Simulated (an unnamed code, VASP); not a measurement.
**ZnO: VASP beside the unnamed code**

File INCAR:

```
PREC     = Accurate       # precision mode
ENCUT    = 600            # plane-wave cutoff, eV
EDIFF    = 1E-6           # SCF threshold, eV
ISMEAR   = 0              # smearing method
SIGMA    = 0.01           # smearing width, eV
LREAL    = F              # projectors in reciprocal space
LASPH    = T              # aspherical terms in the spheres
NELM     = 120            # most SCF steps
ALGO     = Normal         # electronic algorithm
ISIF     = 2              # what is computed and relaxed
LWAVE    = F              # write WAVECAR
LCHARG   = F              # write CHGCAR
GGA      = PE             # functional
NBANDS   = 26             # bands
GGA_COMPAT= F
```

The input KPOINTS:

```
regular mesh
0
Gamma
  5 5 3
```

Contents of POSCAR:

```
ZnO
1.0
    3.2493080000      0.0000000000      0.0000000000
   -1.6246540000      2.8139832700      0.0000000000
    0.0000000000      0.0000000000      5.2057090000
Zn O
2 2
Direct
    0.3333333333      0.6666666667      0.5000000000
    0.6666666667      0.3333333333      0.0000000000
    0.6666666667      0.3333333333      0.4240100000
    0.3333333333      0.6666666667      0.8790100000
```

Input for the unnamed code:

```yaml
crystal:
  lattice:
    - [3.249308, 0.0, 0.0]
    - [-1.624654, 2.81398327, 0.0]
    - [0.0, 0.0, 5.205709]
  atoms:
    - { symbol: Zn, position: [0.3333333333333333, 0.6666666666666666, 0.5] }
    - { symbol: Zn, position: [0.6666666666666666, 0.3333333333333333, 0.0] }
    - { symbol: O, position: [0.6666666666666666, 0.3333333333333333, 0.42401] }
    - { symbol: O, position: [0.3333333333333333, 0.6666666666666666, 0.87901] }
basis:
  ecutwfc: 421.77648681281397
kpoints:
  mp_grid:
    grid: [5, 5, 3]
    shift: [0.0, 0.0, 0.0]
hamiltonian:
  xc: pbe
scf:
  max_iter: 90
  occupations:
    method: fixed
output:
  forces: true
```

Alike in both runs: task single point; functional PBE; k mesh 5 × 5 × 3; no spin polarisation.

|  | VASP | unnamed code |
| --- | --- | --- |
| version | VASP 6.6.1 | unnamed code |
| potentials or method | VASP PAW PBE potentials, release 64 (Zn, O), cutoff 600 eV | plane waves, PAW |
| occupations | gaussian, width 0.01 eV | fixed |
| valence electrons in the cell | 36 | 36 |

```tsv
	VASP	unnamed code	unnamed code less VASP
rms of the force components (eV/Å)	0.610	0.596	-0.0134
```

Atom by atom the forces differ by 0.017 eV/Å (rms over components).

The k mesh is coarse, so the values compare programs but aren't converged.
